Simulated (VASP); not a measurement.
# TcIr (P-6m2) in VASP: notebook

The runs below take TcIr through single point, with PBEsol+D4.

All numbers are computed with VASP 6.6.1; they aren't measurements. Logs are shortened: lines on timing, memory, paths and dates and some standing lists are left out, and cuts for length are marked.

### Step 1. The crystal as given

The structure is hexagonal, space group P-6m2 (No. 187). The conventional cell has a = 2.693 Å, b = 2.693 Å, c = 4.282 Å, α = 90.00°, β = 90.00°, γ = 120.00°. Around Tc (site symmetry -6m2) lie 6 Ir at 2.65 Å and 6 Tc at 2.69 Å. Ir (site symmetry -6m2) has 6 Tc at 2.65 Å and 6 Ir at 2.69 Å as nearest neighbours.

The cell comes from a database or a generator and needn't be the stable form of this composition.

### Step 2. Single point, PBEsol+D4

The input, INCAR:

```
ALGO = Normal
EDIFF = 1E-7
ENCUT = 520
GGA = PS
ISIF = 2
ISMEAR = 0
IVDW = 13
LASPH = True
LCHARG = False
LREAL = False
LWAVE = False
NBANDS = 18
NELM = 60
PREC = Accurate
SIGMA = 0.05
```

The input, KPOINTS:

```
k-points
0
Gamma
  12 12 7
```

The input, POSCAR:

```
TcIr
1.0
    2.6934618743      0.0000000000      0.0000000000
   -1.3467260219      2.3326047714      0.0000000000
    0.0000000000      0.0000000000      4.2816243801
Tc Ir
1 1
Direct
    0.3333333333      0.6666666667      0.0000000000
    0.6666666667      0.3333333333      0.5000000000
```

Potentials or basis: VASP PAW PBE potentials, release 64 (Tc_pv, Ir).

Run with:

```console
> cat potpaw_PBE.64/Tc_pv/POTCAR potpaw_PBE.64/Ir/POTCAR > POTCAR
> mpirun -np 1 vasp_std > vasp.out
```

OUTCAR:

```text
EDIFF = 1E-7
   ENCUT = 520
   GGA = PS
   ISIF = 2
   ISMEAR = 0
   IVDW = 13
   LASPH = True
   LREAL = False
   NELM = 60
   PREC = Accurate

 ion  position               nearest neighbor table
   1  0.333  0.667  0.000-   2 2.65   2 2.65   2 2.65   2 2.65   2 2.65   2 2.65
   2  0.667  0.333  0.500-   1 2.65   1 2.65   1 2.65   1 2.65   1 2.65   1 2.65

  LATTYP: Found a hexagonal cell.
 ALAT       =     2.6934618743
 C/A-ratio  =     1.5896361560

  Lattice vectors:

 A1 = (   2.6934618743,   0.0000000000,   0.0000000000)
 A2 = (  -1.3467260219,   2.3326047714,   0.0000000000)
 A3 = (   0.0000000000,   0.0000000000,   4.2816243801)

Analysis of symmetry for initial positions (statically):
=====================================================================
 Subroutine PRICEL returns:
 Original cell was already a primitive cell.

 Routine SETGRP: Setting up the symmetry group for a
 hexagonal supercell.

 Subroutine GETGRP returns: Found 12 space group operations
 (whereof 12 operations were pure point group operations)
 out of a pool of 24 trial point group operations.

The static configuration has the point symmetry D_3h.

Analysis of symmetry for dynamics (positions and initial velocities):
=====================================================================
 Subroutine PRICEL returns:
 Original cell was already a primitive cell.

 Routine SETGRP: Setting up the symmetry group for a
 hexagonal supercell.

 Subroutine GETGRP returns: Found 12 space group operations
 (whereof 12 operations were pure point group operations)
 out of a pool of 24 trial point group operations.

The dynamic configuration has the point symmetry D_3h.

 Subroutine INISYM returns: Found 12 space group operations
 (whereof 12 operations are pure point group operations),
 and found     1 'primitive' translations

----------------------------------------------------------------------------------------

                                     Primitive cell

  volume of cell :      26.9005

  direct lattice vectors                    reciprocal lattice vectors
     2.693461874  0.000000000  0.000000000     0.371269410  0.214351862  0.000000000
    -1.346726022  2.332604771  0.000000000     0.000000000  0.428705288  0.000000000
     0.000000000  0.000000000  4.281624380     0.000000000  0.000000000  0.233556219

  length of vectors
     2.693461874  2.693458000  4.281624380     0.428704671  0.428705288  0.233556219

  position of ions in fractional coordinates (direct lattice)
     0.333333333  0.666666667  0.000000000
     0.666666667  0.333333333  0.500000000

  ion indices of the primitive-cell ions
   primitive index   ion index
                 1           1
                 2           2

----------------------------------------------------------------------------------------

 KPOINTS: k-points

Automatic generation of k-mesh.
 Grid dimensions read from file:
 generate k-points for:   12   12    7

 Generating k-lattice:

  Cartesian coordinates                     Fractional coordinates (reciprocal lattice)
     0.030939117  0.017862655  0.000000000     0.083333333  0.000000000  0.000000000
     0.000000000  0.035725441  0.000000000     0.000000000  0.083333333  0.000000000
     0.000000000  0.000000000  0.033365174     0.000000000  0.000000000  0.142857143

  Length of vectors
     0.035725389  0.035725441  0.033365174

  Shift w.r.t. Gamma in fractional coordinates (k-lattice)
     0.000000000  0.000000000  0.000000000

 Subroutine IBZKPT returns following result:
 ===========================================

 Found     76 irreducible k-points:

 Following reciprocal coordinates:
            Coordinates               Weight
  0.000000  0.000000  0.000000      1.000000
  0.083333  0.000000  0.000000      6.000000
  0.166667  0.000000  0.000000      6.000000
  0.250000  0.000000  0.000000      6.000000
  0.333333  0.000000  0.000000      6.000000
  0.416667  0.000000  0.000000      6.000000
[... 16 lines left out ...]
  0.250000  0.000000  0.142857     12.000000
  0.333333  0.000000  0.142857     12.000000
 [... further k-points ...]
   k-points           NKPTS =     76   k-points in BZ     NKDIM =     76   number of bands    NBANDS=     18
   number of dos      NEDOS =    301   number of ions     NIONS =      2
   total plane-waves  NPLWV =  12800
   dimension x,y,z NGX =    20 NGY =   20 NGZ =   32
   dimension x,y,z NGXF=    40 NGYF=   40 NGZF=   64
   ions per type =               1   1
   NGX,Y,Z   is equivalent  to a cutoff of  12.34, 12.34, 12.42 a.u.
   NGXF,Y,Z  is equivalent  to a cutoff of  24.69, 24.69, 24.85 a.u.
 SYSTEM =  unknown system
   PREC   = accura    normal or accurate (medium, high low for compatibility)
   ISTART =      0    job   : 0-new  1-cont  2-samecut
   ICHARG =      2    charge: 1-file 2-atom 10-const
   ISPIN  =      1    spin polarized calculation?
   LNONCOLLINEAR =      F non collinear calculations
   LSORBIT =      F    spin-orbit coupling
   LASPH  =      T    aspherical Exc in radial PAW
   ENCUT  =  520.0 eV  38.22 Ry    6.18 a.u.   5.01  5.01  7.96*2*pi/ulx,y,z
   NELM   =     60;   NELMIN=  2; NELMDL= -5     # of ELM steps
   EDIFF  = 0.1E-06   stopping-criterion for ELM
   LREAL  =      F    real-space projection
   EDIFFG = 0.1E-05   stopping-criterion for IOM
   NSW    =      0    number of steps for IOM
   IBRION =     -1    ionic relax: 0-MD 1-quasi-New 2-CG
   NFREE  =      0    steps in history (QN), initial steepest desc. (CG)
   ISIF   =      2    stress and relaxation
   ISYM   =      2    0-nonsym 1-usesym 2-fastsym
   POTIM  = 0.5000    time-step for ionic-motion
   TEBEG  =    0.0;   TEEND  =   0.0 temperature during run
   PSTRESS=    0.0 pullay stress
   NELECT =      22.0000    total number of electrons
   NUPDOWN=      -1.0000    fix difference up-down
   EMIN   =  10.00;   EMAX   =-10.00  energy-range for DOS
   EFERMI =   0.00;   METHOD = LEGACY
   ISMEAR =     0;   SIGMA  =   0.05  broadening in eV -4-tet -1-fermi 0-gaus
   EFERMI_NEDOS =   21; number of points for ismear=-14 and -15
   IALGO  =     38    algorithm
   IMIX   =      4    mixing-type and parameters
     AMIX     =   0.40;   BMIX     =  1.00
     AMIX_MAG =   1.60;   BMIX_MAG =  1.00
  volume/ion in A,a.u.               =      13.45        90.77
  Fermi-wavevector in a.u.,A,eV,Ry     =   1.530954  2.893084 31.889619  2.343821
  Thomas-Fermi vector in A             =   2.638366
   LORBIT       =      0    0 simple, 1 ext, 2 COOP (PROOUT), +10 PAW based schemes
   GGA     = PS    functional components
   LHFCALC =     F    Hartree Fock is set to
   AEXX    =    0.0000 exact exchange contribution
   IVDW    =    13    specifies the selected vdW correction
   LEPSILON=     F    determine dielectric tensor
   LRPA    =     F    only Hartree local field effects (RPA)
 non-spin polarized calculation
 Gauss-broadening in eV      SIGMA  =   0.05
  energy-cutoff  :      520.00
  volume of cell :       26.90
 maximum number of plane-waves:       744
 NGX is ok and might be reduce to    20
   NGX =  9   NGY =  9   NGZ = 15

 number of electron      22.0000016 magnetization

 Free energy of the ion-electron system (eV)
  ---------------------------------------------------
  ext. energy  EPLUGINS =         0.00000000
  ---------------------------------------------------
  free energy    TOTEN  =       -21.50641045 eV

  energy without entropy =      -21.50410662  energy(sigma->0) =      -21.50525854

 E-fermi :  12.5343     XC(G=0): -14.3611

 val. band max:       12.5227032810   @ k =   0.1667   0.0833   0.0000
 cond. band min:      12.5345621419   @ k =   0.3333   0.1667   0.2857
 fundamental gap:      0.0118588610
 Fermi energy:        12.5342617992

 k-point     1 :       0.0000    0.0000    0.0000
  band No.  band energies     occupation
      1     -26.7960      2.00000
      2     -26.0757      2.00000
      3     -26.0757      2.00000
      4       2.2275      2.00000
      5       5.3177      2.00000
      6       8.8140      2.00000
[... 10 lines left out ...]
     17      26.5989      0.00000
     18      29.0857      0.00000

 k-point     2 :       0.0833    0.0000    0.0000
  band No.  band energies     occupation
      1     -26.7863      2.00000
      2     -26.1540      2.00000
      3     -26.0934      2.00000
      4       2.5152      2.00000
      5       5.5306      2.00000
      6       8.5028      2.00000
[... 10 lines left out ...]
     17      27.1474      0.00000
     18      29.4341      0.00000

 k-point     3 :       0.1667    0.0000    0.0000
  band No.  band energies     occupation
      1     -26.7600      2.00000
      2     -26.3646      2.00000
      3     -26.1412      2.00000
      4       3.3109      2.00000
      5       6.0300      2.00000
      6       7.9838      2.00000
[... 10 lines left out ...]
     17      28.2355      0.00000
     18      29.9182      0.00000

 k-point     4 :       0.2500    0.0000    0.0000
  band No.  band energies     occupation
      1     -26.7239      2.00000
      2     -26.6449      2.00000
      3     -26.2060      2.00000
      4       4.3468      2.00000
      5       6.2975      2.00000
      6       7.8465      2.00000
[... 375 lines left out ...]
      4       3.4924      2.00000
      5       6.1420      2.00000
      6       7.9870      2.00000
[... 10 lines left out ...]
     17      27.9327      0.00000
     18      29.7247      0.00000

 k-point    23 :       0.2500    0.0000    0.1429
  band No.  band energies     occupation
      1     -26.7275      2.00000
      2     -26.6434      2.00000
      3     -26.2064      2.00000
      4       4.4545      2.00000
      5       6.3981      2.00000
      6       7.6713      2.00000
[... 10 lines left out ...]
     17      26.9911      0.00000
     18      28.8265      0.00000

 k-point    24 :       0.3333    0.0000    0.1429
  band No.  band energies     occupation
      1     -26.9159      2.00000
      2     -26.6882      2.00000
      3     -26.2706      2.00000
      4       4.9555      2.00000
      5       6.1819      2.00000
      6       7.1630      2.00000
[... 10 lines left out ...]
     17      24.8916      0.00000
     18      27.7273      0.00000

 [... further k-points ...]

------------------------ aborting loop because EDIFF is reached ----------------------------------------

  DFT-D4 for vdW energy calculation

  Edisp (eV):   -0.94802

  FORCE on cell =-STRESS in cart. coord.  units (eV):
  Direction    XX          YY          ZZ          XY          YZ          ZX
  --------------------------------------------------------------------------------------
  -------------------------------------------------------------------------------------
  Total       1.31005     1.31005     1.79361     0.00000     0.00000     0.00000
  in kB      78.02566    78.02555   106.82635     0.00016     0.00000     0.00000
  external pressure =       87.63 kB  Pullay stress =        0.00 kB

 VOLUME and BASIS-vectors are now :
 -----------------------------------------------------------------------------
  energy-cutoff  :      520.00
  volume of cell :       26.90
      direct lattice vectors                 reciprocal lattice vectors
     2.693461874  0.000000000  0.000000000     0.371269410  0.214351862  0.000000000
    -1.346726022  2.332604771  0.000000000     0.000000000  0.428705288  0.000000000
     0.000000000  0.000000000  4.281624380     0.000000000  0.000000000  0.233556219

 POSITION                                       TOTAL-FORCE (eV/Angst)
 -----------------------------------------------------------------------------------
      0.00000      1.55507      0.00000         0.000000     -0.000000      0.000000
      1.34673      0.77753      2.14081        -0.000000      0.000000      0.000000
 -----------------------------------------------------------------------------------
    total drift:                               -0.000017     -0.000006     -0.000000

  FREE ENERGIE OF THE ION-ELECTRON SYSTEM (eV)
  ---------------------------------------------------
  free  energy   TOTEN  =       -22.4544312962 eV

  energy  without entropy=      -22.4521274666  energy(sigma->0) =      -22.45327938
```

Wall time 26 s (1 thread of Intel Xeon Platinum 8375C at 2.90GHz (Ice Lake), shared host); peak memory 0.17 GiB.

What came out:

```
Free energy                : -22.4544 eV
Pressure                   : 8.8 GPa
Band gap on the k mesh     : none (metal or under the smearing width)
Dispersion energy per atom : -0.474 eV
```

Stress tensor (GPa, compression positive):
```
 7.80  0.00  0.00
 0.00  7.80  0.00
 0.00  0.00 10.68
```

Caveat: the PAW data sets were made with another functional, which shifts forces and pressure a little; pairwise dispersion overbinds metals, which lowers pressure and volume.

### Step 3. Single point, PBEsol+D4

This run uses another cell than the first one, of 13.88 Å³/atom, 1.032 times its volume.

The input, INCAR:

```
  PREC = Accurate
  ENCUT = 520
  EDIFF = 1E-6
  ISMEAR = 0
  SIGMA = 0.05
  LREAL = F
  LASPH = T
  NELM = 80
  ALGO = Normal
  ISIF = 2
  LWAVE = F
  LCHARG = T
  GGA = PS
  IVDW = 13
  LELF = T
  LVHAR = T
  NBANDS = 18
```

The input, KPOINTS:

```
Automatic mesh
0
Gamma
  12 12 7
```

The input, POSCAR:

```
TcIr
1.0
    2.7215207882      0.0000000000      0.0000000000
   -1.3607554277      2.3569044866      0.0000000000
    0.0000000000      0.0000000000      4.3262278441
Tc Ir
1 1
Direct
    0.3333333333      0.6666666667      0.0000000000
    0.6666666667      0.3333333333      0.5000000000
```

Potentials or basis: VASP PAW PBE potentials, release 64 (Tc_pv, Ir).

Run with:

```console
> cat potpaw_PBE.64/Tc_pv/POTCAR potpaw_PBE.64/Ir/POTCAR > POTCAR
> mpirun -np 1 vasp_std > vasp.out
```

Wall time 24 s (1 thread of Intel Xeon Platinum 8375C at 2.90GHz (Ice Lake), shared host); peak memory 0.17 GiB.

It converged, with:

* Free energy: -22.4679 eV
* Pressure: -3.6 GPa
* Band gap on the k mesh: none (metal or under the smearing width)
* Dispersion energy per atom: -0.461 eV

Stress tensor (GPa, compression positive):
```
-4.29  0.00  0.00
 0.00 -4.29  0.00
 0.00  0.00 -2.26
```

Levels at points of the mesh, in eV from the Fermi level:
```tsv
k point	band 7	band 8	band 9	band 10	band 11	band 12	band 13	band 14	band 15	band 16
(0.00, 0.00, 0.00)	-3.56	-2.72	-1.80	-1.80	-1.62	-1.62	0.45	1.56	1.56	9.55
(0.50, 0.00, 0.00)	-3.52	-2.50	-2.41	-1.80	0.96	2.31	2.84	3.97	5.72	9.73
```

Caveat: the PAW data sets were made with another functional, which shifts forces and pressure a little; pairwise dispersion overbinds metals, which lowers pressure and volume. Spin-orbit coupling is left out, which matters for the levels of Ir.
